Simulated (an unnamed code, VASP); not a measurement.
# NiO in two plane-wave programs, part 2 of 3

Aim: how closely do two programs agree when they are given the same cell, functional and k mesh? The cell is taken from a series of runs on this material, whose earlier steps may have relaxed, scaled, displaced or heated it; both programs get it as it stands.

VASP 6.6.1 and the unnamed code.

So far: The structure; the unnamed code: single point, LDA, DFT+U, pair 1.

## Step 3: VASP: single point, LDA, DFT+U, pair 1

Level of this step: LDA, DFT+U (Ni d 12 eV), spin-polarised from a ferromagnetic start; plane waves and PAW (Ni, O) (VASP).

The same cell, functional (in two slightly different forms), mesh and smearing now go to VASP, with its own data sets.

Lines of VASP's logs that name or quote its potential files are left out.

Contents of INCAR:

```
SYSTEM = NiO
PREC = Accurate
ENCUT = 520
EDIFF = 1E-06
NELM = 200
ISMEAR = -1
SIGMA = 0.05
LREAL = .FALSE.
ALGO = Normal
GGA = PW92
NBANDS = 27
ISPIN = 2
MAGMOM = 1.79 1.79 0.12 0.12
LDAU = .TRUE.
LDAUTYPE = 2
LDAUL = 2 -1
LDAUU = 12 0
LDAUJ = 0 0
LDAUPRINT = 1
LASPH = .TRUE.
LMAXMIX = 4
LORBIT = 11
LWAVE = .FALSE.
LCHARG = .FALSE.
ISIF = 2
GGA_COMPAT = .FALSE.
KPAR = 2
```

Contents of POSCAR:

```
NiO
1.0
    0.0000000000     -2.0859016410     -2.0859016410
    0.0000000000      2.0859016410     -2.0859016410
    4.1718032820      0.0000000000      0.0000000000
Ni O
2 2
Direct
    0.5000000000      0.5000000000      0.5000000000
    0.0000000000      0.0000000000      0.0000000000
    0.5000000000      0.5000000000      0.0000000000
    0.0000000000      0.0000000000      0.5000000000
```

Contents of KPOINTS:

```
Automatic mesh
0
Gamma
8 8 6
0 0 0
```

Potentials, in the order of the species: Ni and O (LDA family, release 64).

Started as:

```console
> mpirun -np 2 vasp_std
```

Numbers of over 12 decimals in the logs are rounded to 6 here.

The program printed:

```text
[banner, memory and clock lines left out]
running    2 mpi-ranks, on    1 nodes
 distrk:  each k-point on    1 cores,    2 groups
 distr:  one band on    1 cores,    1 groups

 POSCAR found type information on POSCAR NiO
 POSCAR found :  2 types and       4 ions
|                                                                             |
|               ----> ADVICE to this user running VASP <----                  |
|                                                                             |
|     You enforced a specific xc type in the INCAR file but a different       |
|     [... a line on the potential file left out ...]
|     I HOPE YOU KNOW WHAT YOU ARE DOING!                                     |
|                                                                             |

 LDA part: xc-table for (Slater(with rela. corr.)+PW92), standard interpolation
 POSCAR, INCAR and KPOINTS ok, starting setup
 FFT: planning ... GRIDC
 FFT: planning ... GRID_SOFT
 FFT: planning ... GRID
 WAVECAR not read
 entering main loop
       N       E                     dE             d eps       ncg     rms          rms(c)
DAV:   1     0.252176474947E+03    0.25218E+03   -0.15131E+04  6872   0.158E+03
DAV:   2     0.110681730281E+02   -0.24111E+03   -0.21794E+03  6655   0.340E+02
DAV:   3    -0.157776325405E+02   -0.26846E+02   -0.26084E+02  7258   0.123E+02
DAV:   4    -0.163293480715E+02   -0.55172E+00   -0.55029E+00  6954   0.187E+01
DAV:   5    -0.163360423958E+02   -0.66943E-02   -0.66934E-02  7159   0.190E+00    0.270E+01
DAV:   6    -0.201852258887E+02   -0.38492E+01   -0.45008E+01  7988   0.115E+02    0.427E+01
DAV:   7    -0.209687851600E+02   -0.78356E+00   -0.47149E+00  6808   0.175E+01    0.310E+01
DAV:   8    -0.218470190530E+02   -0.87823E+00   -0.96705E-01  7556   0.734E+00    0.218E+01
DAV:   9    -0.224649863159E+02   -0.61797E+00   -0.97346E-01  7477   0.183E+01    0.729E+00
DAV:  10    -0.225188809327E+02   -0.53895E-01   -0.31147E-01  6894   0.466E+00    0.779E+00
DAV:  11    -0.225375568240E+02   -0.18676E-01   -0.94152E-02  7619   0.318E+00    0.234E+00
DAV:  12    -0.225450228973E+02   -0.74661E-02   -0.19975E-02  6917   0.176E+00    0.111E+00
DAV:  13    -0.225640605301E+02   -0.19038E-01   -0.46792E-02  7334   0.279E+00    0.471E-01
DAV:  14    -0.225648405818E+02   -0.78005E-03   -0.89684E-03  7096   0.136E+00    0.263E-01
DAV:  15    -0.225649962688E+02   -0.15569E-03   -0.10103E-03  7070   0.254E-01    0.353E-01
DAV:  16    -0.225649743641E+02    0.21905E-04   -0.12506E-04  7115   0.175E-01    0.108E-01
DAV:  17    -0.225649879695E+02   -0.13605E-04   -0.42750E-05  7349   0.687E-02    0.561E-02
DAV:  18    -0.225649899597E+02   -0.19902E-05   -0.63435E-06  6141   0.309E-02    0.326E-02
DAV:  19    -0.225649905625E+02   -0.60282E-06   -0.56673E-06  7183   0.266E-02
   1 F= -.22564991E+02 E0= -.22564991E+02  d E =-.810814E-11  mag=     4.0000
```

From OUTCAR (step 3):

```text
ion  position               nearest neighbor table
   1  0.500  0.500  0.500-   3 2.09   4 2.09   3 2.09   4 2.09   4 2.09   4 2.09   2 2.95   2 2.95
                             2 2.95   2 2.95   2 2.95   2 2.95   2 2.95   2 2.95
   2  0.000  0.000  0.000-   3 2.09   4 2.09   4 2.09   3 2.09   3 2.09   3 2.09   1 2.95   1 2.95
                             1 2.95   1 2.95   1 2.95   1 2.95   1 2.95   1 2.95
   3  0.500  0.500  0.000-   1 2.09   2 2.09   1 2.09   2 2.09   2 2.09   2 2.09
   4  0.000  0.000  0.500-   1 2.09   2 2.09   2 2.09   1 2.09   1 2.09   1 2.09

  LATTYP: Found a simple tetragonal cell.
 ALAT       =     2.9499103905
 C/A-ratio  =     1.4142135624

 Subroutine GETGRP returns: Found 16 space group operations
 (whereof 16 operations were pure point group operations)

The static configuration has the point symmetry D_4h.

 Found     60 irreducible k-points:

   k-points           NKPTS =     60   k-points in BZ     NKDIM =     60   number of bands    NBANDS=     27

   dimension x,y,z NGX =    24 NGY =   24 NGZ =   32
   dimension x,y,z NGXF=    48 NGYF=   48 NGZF=   64

   ENCUT  =  520.0 eV  38.22 Ry    6.18 a.u.   5.48  5.48  7.76*2*pi/ulx,y,z

   NELECT =      32.0000    total number of electrons

 k-points in reciprocal lattice and weights: Automatic mesh
   0.00000000  0.00000000  0.00000000       0.003
   0.12500000  0.00000000  0.00000000       0.010
   0.25000000  0.00000000  0.00000000       0.010
   0.37500000  0.00000000  0.00000000       0.010
   0.50000000  0.00000000  0.00000000       0.005
   0.12500000  0.12500000  0.00000000       0.010
   0.25000000  0.12500000  0.00000000       0.021
   0.37500000  0.12500000  0.00000000       0.021
   0.50000000  0.12500000  0.00000000       0.010
[...]
0.50000000  0.37500000  0.50000000       0.010
   0.50000000  0.50000000  0.50000000       0.003

atom =   1  type =  1  l = 2

 onsite density matrix

spin component  1

  1.0038 -0.0000  0.0000  0.0000  0.0000
 -0.0000  1.0038 -0.0000 -0.0000  0.0000
  0.0000 -0.0000  1.0975  0.0000  0.0000
  0.0000 -0.0000  0.0000  1.0038  0.0000
  0.0000  0.0000  0.0000  0.0000  1.0975

spin component  2

  1.0045 -0.0000 -0.0000  0.0000  0.0000
 -0.0000  1.0045  0.0000 -0.0000 -0.0000
 -0.0000  0.0000  0.0961 -0.0000  0.0000
  0.0000 -0.0000 -0.0000  1.0045 -0.0000
  0.0000 -0.0000  0.0000 -0.0000  0.0961

 occupancies and eigenvectors

[...]
0.0000  0.0000  0.0000  0.0000  1.0975

spin component  2

  1.0045 -0.0000 -0.0000 -0.0000  0.0000
 -0.0000  1.0045  0.0000  0.0000 -0.0000
 -0.0000  0.0000  0.0961 -0.0000  0.0000
 -0.0000  0.0000 -0.0000  1.0045 -0.0000
  0.0000 -0.0000  0.0000 -0.0000  0.0961

 occupancies and eigenvectors

  o =  0.0961  v =  0.0000  0.0000  0.0000  0.0000  0.0000  0.0000  0.0000 -0.5000  0.0000  0.8660      0.0000  0.0000  0.0000  0.0000  0.0000  0.0000  0.0000  0.0000  0.0000  0.0000
  o =  0.0961  v =  0.0000  0.0000  0.0000  0.0000  0.0000  0.0000  0.0000  0.8660  0.0000  0.5000      0.0000  0.0000  0.0000  0.0000  0.0000  0.0000  0.0000  0.0000  0.0000  0.0000
  o =  1.0038  v =  0.0000  1.0000  0.0000  0.0000  0.0000  0.0000  0.0000  0.0000  0.0000  0.0000      0.0000  0.0000  0.0000  0.0000  0.0000  0.0000  0.0000  0.0000  0.0000  0.0000
  o =  1.0038  v =  0.0000  0.0000 -0.0000 -1.0000  0.0000  0.0000  0.0000  0.0000  0.0000  0.0000      0.0000  0.0000  0.0000  0.0000  0.0000  0.0000  0.0000  0.0000  0.0000  0.0000
  o =  1.0038  v =  1.0000  0.0000  0.0000  0.0000  0.0000  0.0000  0.0000  0.0000  0.0000  0.0000      0.0000  0.0000  0.0000  0.0000  0.0000  0.0000  0.0000  0.0000  0.0000  0.0000
  o =  1.0045  v =  0.0000  0.0000  0.0000  0.0000  0.0000  1.0000  0.0000  0.0000  0.0000  0.0000      0.0000  0.0000  0.0000  0.0000  0.0000  0.0000  0.0000  0.0000  0.0000  0.0000
  o =  1.0045  v =  0.0000  0.0000  0.0000  0.0000  0.0000  0.0000 -0.0000  0.0000 -1.0000 -0.0000      0.0000  0.0000  0.0000  0.0000  0.0000  0.0000  0.0000  0.0000  0.0000  0.0000
  o =  1.0045  v =  0.0000  0.0000  0.0000  0.0000  0.0000  0.0000  1.0000 -0.0000 -0.0000 -0.0000      0.0000  0.0000  0.0000  0.0000  0.0000  0.0000  0.0000  0.0000  0.0000  0.0000
  o =  1.0975  v =  0.0000  0.0000  0.5000 -0.0000 -0.8660  0.0000  0.0000  0.0000  0.0000  0.0000      0.0000  0.0000  0.0000  0.0000  0.0000  0.0000  0.0000  0.0000  0.0000  0.0000
  o =  1.0976  v =  0.0000  0.0000 -0.8660  0.0000 -0.5000  0.0000  0.0000  0.0000  0.0000  0.0000      0.0000  0.0000  0.0000  0.0000  0.0000  0.0000  0.0000  0.0000  0.0000  0.0000

 average (electrostatic) potential at core
       1 -84.8792       2 -84.8792       3 -68.6359       4 -68.6359

 E-fermi :   6.6831

 spin component 1
 k-point     1 :       0.0000    0.0000    0.0000
  band No.  band energies     occupation
    ...
     14       3.7765      1.00000
     15       3.7765      1.00000
     16       5.1985      1.00000
     17       5.1985      1.00000
     18       5.1985      1.00000
     19       9.3188      0.00000
     20      13.3789      0.00000
     21      15.5416      0.00000
     22      18.4053      0.00000
     23      21.2829      0.00000
    ...

 k-point     2 :       0.1250    0.0000    0.0000
  band No.  band energies     occupation
    ...
     14       3.4302      1.00000
     15       3.9737      1.00000
     16       4.5443      1.00000
     17       5.1237      1.00000
     18       5.2753      1.00000
     19      10.0786      0.00000
     20      13.8970      0.00000
     21      15.8203      0.00000
     22      18.2649      0.00000
     23      20.1170      0.00000
    ...

 k-point     3 :       0.2500    0.0000    0.0000
  band No.  band energies     occupation
    ...
     14       2.7901      1.00000
     15       3.4500      1.00000
     16       4.4496      1.00000
     17       4.8755      1.00000
     18       5.4284      1.00000
     19      11.5457      0.00000
     20      14.9938      0.00000
     21      16.2906      0.00000
     22      17.9135      0.00000
     23      18.6030      0.00000
    ...

 k-point     4 :       0.3750    0.0000    0.0000
  band No.  band energies     occupation
    ...
     14       2.6537      1.00000
     15       2.9037      1.00000
     16       4.4117      1.00000
     17       4.9728      1.00000
     18       5.4958      1.00000
     19      13.0962      0.00000
     20      15.7065      0.00000
     21      16.5540      0.00000
     22      17.5356      0.00000
     23      17.6767      0.00000
    ...

 k-point     5 :       0.5000    0.0000    0.0000
  band No.  band energies     occupation
    ...
     14       2.3068      1.00000
     15       3.7319      1.00000
     16       3.7319      1.00000
     17       5.3519      1.00000
     18       5.3519      1.00000
     19      14.5773      0.00000
     20      14.5773      0.00000
     21      17.3759      0.00000
     22      17.3759      0.00000
     23      18.1188      0.00000
    ...

 k-point     6 :       0.1250    0.1250    0.0000
  band No.  band energies     occupation
    ...
     14       3.4513      1.00000
     15       3.7495      1.00000
     16       4.2993      1.00000
     17       5.0515      1.00000
     18       5.0515      1.00000
     19      10.6837      0.00000
     20      14.3940      0.00000
     21      16.0882      0.00000
     22      18.1096      0.00000
     23      19.3646      0.00000
    ...

  Total       -6.7493425     -6.7479621     -6.7479621      0.0000000      0.0000000      0.0000000
  in kB     -297.8726190   -297.8116949   -297.8116949      0.0000000      0.0000000      0.0000000
  external PRESSURE =    -297.8320030 kB  Pullay stress =       0.0000000 kB

  energy-cutoff  :      520.00
  volume of cell :       36.30
      direct lattice vectors                 reciprocal lattice vectors
     0.000000000 -2.085901641 -2.085901641     0.000000000 -0.239704495 -0.239704495
     0.000000000  2.085901641 -2.085901641     0.000000000  0.239704495 -0.239704495
     4.171803282  0.000000000  0.000000000     0.239704495  0.000000000  0.000000000

 POSITION                                       TOTAL-FORCE (eV/Angst)
 -----------------------------------------------------------------------------------
      2.08590      0.00000     -2.08590        -0.000000      0.000000      0.000000
      0.00000      0.00000      0.00000         0.000000     -0.000000      0.000000
      0.00000      0.00000     -2.08590        -0.000000     -0.000000      0.000000
      2.08590      0.00000      0.00000         0.000000      0.000000     -0.000000
 -----------------------------------------------------------------------------------
    total drift:                               -0.000000     -0.000000      0.000000

  FREE ENERGIE OF THE ION-ELECTRON SYSTEM (eV)
  ---------------------------------------------------
  free  energy   TOTEN  =       -22.5649905625 eV

  energy  without entropy=      -22.5649905625  energy(sigma->0) =      -22.56499056

 total charge
# of ion       s       p       d       tot
------------------------------------------
    1        0.350   0.441   8.372   9.163
    2        0.350   0.441   8.372   9.163
    3        1.528   3.468   0.000   4.997
    4        1.528   3.468   0.000   4.997
--------------------------------------------------
tot          3.757   7.819  16.745  28.320

 magnetization (x)
# of ion       s       p       d       tot
------------------------------------------
    1        0.009   0.011   1.990   2.010
    2        0.009   0.011   1.990   2.010
    3        0.003   0.050   0.000   0.053
    4        0.003   0.050   0.000   0.053
--------------------------------------------------
tot          0.023   0.122   3.980   4.126

[... 6 further parts left out ...]
```

The run ends at a pressure of -29.78 GPa.

## Step 4: Differences

Known differences besides the potentials themselves: VASP starts from the moments at which the unnamed code ended; U acts on the PAW sphere in VASP and on atomic orbitals in the unnamed code, so only states and trends compare; the data sets hold 48 valence electrons in the unnamed code (on its default PAW (the set named soft_2) files) and 32 in VASP; the cutoff is 420 eV in the unnamed code and 520 eV in VASP; VASP's log shows a relativistic correction to its local exchange, the unnamed code's none; site moments are counted in spheres of each program's own size. Total energies have different zeros and are not compared.

Compared:

```csv
quantity,unnamed code,VASP,difference
gap on the k mesh (eV),2.470,3.823,-1.353
total moment (μB),4.00,4.00,0.00
moment on Ni1 (μB),1.79,2.01,-0.22
moment on Ni2 (μB),1.79,2.01,-0.22
moment on O3 (μB),0.12,0.05,+0.07
moment on O4 (μB),0.12,0.05,+0.07
```

A gap on the mesh is an upper bound, since the band edges may lie between its points.

## Step 5: Other set-ups

Further runs change the set-up of one program: the unnamed code's method, potentials or start, or VASP's data sets, cutoff or form of LDA. The table gives the unnamed code less VASP for each quantity, since a change that brings one quantity closer may part another.

```csv
run,gap on the k mesh (eV),total moment (μB)
as above,-1.4,0
VASP with the data sets Ni_sv_GW and O,-0.36,0
```

## Step 6: unnamed code: single point, LDA, DFT+U, pair 2

With cell and atoms fixed, the geometry can't cause a difference; cores, projectors, grids and the points listed under the comparison can.

The cell is taken from a series of runs on this material, whose earlier steps may have relaxed, scaled, displaced or heated it; both programs get it as it stands.

Contents of input.yaml:

```yaml
crystal:
  lattice:
    - [0.0, -2.085901641, -2.085901641]
    - [-2.085901641, 0.0, -2.085901641]
    - [2.085901641, 2.085901641, -4.171803282]
  atoms:
    - { symbol: Ni, position: [0.5, 0.5, 0.5], spin: 2.0 }
    - { symbol: Ni, position: [0.0, 0.0, 0.0], spin: 2.0 }
    - { symbol: O, position: [0.75, 0.75, 0.75] }
    - { symbol: O, position: [0.25, 0.25, 0.25] }
magnetization:
  spin_polarized: true
kpoints:
  mp_grid: { grid: [9, 9, 9] }
hamiltonian:
  xc: lda
  hubbard:
    sites:
      - { species: Ni, l: d, u_eff: 1.98 }
      - { site: 0, l: d, u_eff: 1.98, starting_ns: [{ spin: up, occupation_matrix: ni1_major }, { spin: down, occupation_matrix: ni1_minor }] }
      - { site: 1, l: d, u_eff: 1.98, starting_ns: [{ spin: up, occupation_matrix: ni1_major }, { spin: down, occupation_matrix: ni1_minor }] }
    projectors: ortho-atomic
    occupation_matrices:
      ni1_major:
        matrix:
          - [0.99, 0.0, 0.0, 0.0, 0.0]
          - [0.0, 0.997, 0.0, 0.0, 0.0]
          - [0.0, 0.0, 0.997, 0.0, 0.0]
          - [0.0, 0.0, 0.0, 0.99, 0.0]
          - [0.0, 0.0, 0.0, 0.0, 0.997]
      ni1_minor:
        matrix:
          - [0.246, 0.0, 0.0, 0.0, 0.0]
          - [0.0, 0.991, 0.0, 0.0, 0.0]
          - [0.0, 0.0, 0.991, 0.0, 0.0]
          - [0.0, 0.0, 0.0, 0.246, 0.0]
          - [0.0, 0.0, 0.0, 0.0, 0.991]
scf:
  occupations: { method: fermi_dirac, width: 0.05 }
output:
  eigenvalues: true
```

Started as:

```console
> dft run input.yaml --threads 4 --pin off --max-ram 8192MiB --backend cpu --events-out ev --progress --plain --runs-dir out
```

The program printed:

```text
[...]
Crystal: 4 atoms, lattice volume = 36.303 Å³
Basis set: ecut = 420 eV, 683 PW (Γ)
Bands: 32, of which v1, the nominal top of the filled ones, is band 24 counted from 1 (23 counted from 0)
Symmetry: 24 space group operations
[...]
k-points: 85 of 729
[...]
Starting moments: Σ|m| = 4 μB on 2 of 4 sites
[...]
k-point 1 ↑: bands = [... 20 lower, 11.0667, 11.3353, 11.3353, 11.6832, 13.9226, 13.9226, 15.8092, 19.4997, ... 4 higher]
  k-point 2 ↑: bands = [... 20 lower, 11.0269, 11.5794, 11.7695, 11.7695, 13.7526, 13.7526, 16.4006, 19.3935, ... 4 higher]
  k-point 84 ↓: bands = [... 20 lower, 12.6912, 12.7484, 14.6692, 14.7433, 15.5792, 15.6906, 23.0479, 23.1731, ... 4 higher]
Occupation matrices written to <dir>
[key lines of the parts left out:]
SCF converged after 13 iterations
Magnetization: 3.8660 μB (25.9330 up, 22.0670 down)
Free energy (F): -12652.824611 eV
Fermi energy:    13.895822 eV
```

It took 3.2 s on 4 threads of Arm Neoverse V2, shared host; peak memory 0.43 GiB.

## Step 7: VASP: single point, LDA, DFT+U, pair 2

The same cell, functional (in two slightly different forms), mesh and smearing now go to VASP, with its own data sets.

INCAR: that of step 3 with these lines changed.

```diff
@@ -12,3 +12,3 @@
 ISPIN = 2
-MAGMOM = 1.79 1.79 0.12 0.12
+MAGMOM = 1.54 1.54 0.32 0.32
 LDAU = .TRUE.
@@ -16,3 +16,3 @@
 LDAUL = 2 -1
-LDAUU = 12 0
+LDAUU = 1.98 0
 LDAUJ = 0 0
```

Contents of POSCAR:

```
NiO
1.0
    0.0000000000     -2.0859016410     -2.0859016410
   -2.0859016410      0.0000000000     -2.0859016410
    2.0859016410      2.0859016410     -4.1718032820
Ni O
2 2
Direct
    0.5000000000      0.5000000000      0.5000000000
    0.0000000000      0.0000000000      0.0000000000
    0.7500000000      0.7500000000      0.7500000000
    0.2500000000      0.2500000000      0.2500000000
```

Contents of KPOINTS:

```
Automatic mesh
0
Gamma
9 9 9
0 0 0
```

Started as:

```console
> mpirun -np 2 vasp_std
```

The program printed:

```text
[banner, memory and clock lines left out]
running    2 mpi-ranks, on    1 nodes
[...]
[... a notice as in an earlier step ...]

 LDA part: xc-table for (Slater(with rela. corr.)+PW92), standard interpolation
 POSCAR, INCAR and KPOINTS ok, starting setup
[...]
entering main loop
       N       E                     dE             d eps       ncg     rms          rms(c)
DAV:   1     0.249062078085E+03    0.24906E+03   -0.14839E+04  9660   0.155E+03
DAV:   2    -0.253610599530E+01   -0.25160E+03   -0.22618E+03  9463   0.341E+02
DAV:   3    -0.277513950656E+02   -0.25215E+02   -0.23781E+02 10164   0.118E+02
DAV:   4    -0.282764338573E+02   -0.52504E+00   -0.52313E+00  9848   0.173E+01
[...]
DAV:  14    -0.250076209750E+02    0.17050E-05   -0.94966E-05 12082   0.849E-02    0.192E-02
DAV:  15    -0.250076211166E+02   -0.14165E-06   -0.12728E-05 12350   0.409E-02    0.160E-02
DAV:  16    -0.250076210961E+02    0.20515E-07   -0.32091E-06  7997   0.358E-02
   1 F= -.25007621E+02 E0= -.25003863E+02  d E =-.751631E-02  mag=     3.9023
```

OUTCAR, selected parts (step 7):

```text
  Total       -2.7664988     -2.7664988     -2.7664988     -0.0029238      0.0029238      0.0029238
  in kB     -122.0954853   -122.0954853   -122.0954853     -0.1290390      0.1290390      0.1290390
  external PRESSURE =    -122.0954853 kB  Pullay stress =       0.0000000 kB

 POSITION                                       TOTAL-FORCE (eV/Angst)
 -----------------------------------------------------------------------------------
      0.00000      0.00000     -4.17180        -0.000000     -0.000000     -0.000000
      0.00000      0.00000      0.00000         0.000000      0.000000      0.000000
      0.00000      0.00000     -6.25770        -0.000000     -0.000000      0.000000
      0.00000      0.00000     -2.08590         0.000000      0.000000      0.000000
 -----------------------------------------------------------------------------------
    total drift:                               -0.000000     -0.000000      0.000000

  FREE ENERGIE OF THE ION-ELECTRON SYSTEM (eV)
  ---------------------------------------------------
  free  energy   TOTEN  =       -25.0076210961 eV

  energy  without entropy=      -25.0001047894  energy(sigma->0) =      -25.00386294

 magnetization (x)
# of ion       s       p       d       tot
------------------------------------------
    1        0.010   0.016   1.572   1.599
    2        0.010   0.016   1.572   1.599
    3        0.028   0.278   0.000   0.307
    4        0.028   0.278   0.000   0.307
--------------------------------------------------
tot          0.078   0.588   3.145   3.811

[... 3 further parts left out ...]
[key lines of the parts left out:]
E-fermi :   7.3587
```

The run ends at a pressure of -12.21 GPa.

(Part 2 of 3 ends here.)

[Lines on the potential files, build, host, timing and source positions are cut from VASP's logs without a mark.]

[Logs are printed without paths, hosts, clocks, repeated set-up lines and the standing remarks that a program may print on its own settings, such as how far it seeks lower states.]

[Hosts, paths, dates, database ids (printed as entryN), source tags and the programs' standing remarks are cut or masked in the printed files.]

[VASP runs that did not converge can be left out without a line of their own.]
